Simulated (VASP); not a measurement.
Calculation: PW91 GGA, VASP's PBE PAW potentials (set 64) (plane waves; VASP 6.6.1). For the first row: Numerical set-up: 520 eV cut-off, 9×9×9 Γ-centred mesh, first-order Methfessel-Paxton smearing of 0.10 eV, potentials Cs_sv.

```
system    energy (eV/atom)
--------  ----------------
Cs (bcc)           -0.8515
Cs atom            -0.1480
```

The atom is spin-polarised in a large box without symmetry, with one unpaired electron (6s¹); no zero-point energy is added.

The cohesive energy of Cs, the atom's energy less the crystal's, is -0.1480 − (-0.8515) = 0.704 eV/atom. Measured: 0.810 eV/atom at 0 K (as given by Daniel Mejia-Rodriguez et al., Physical Review B (2018), arXiv:1807.09216; static lattice: zero-point vibration energy added).

The crystal is elemental Cs in the bcc structure.
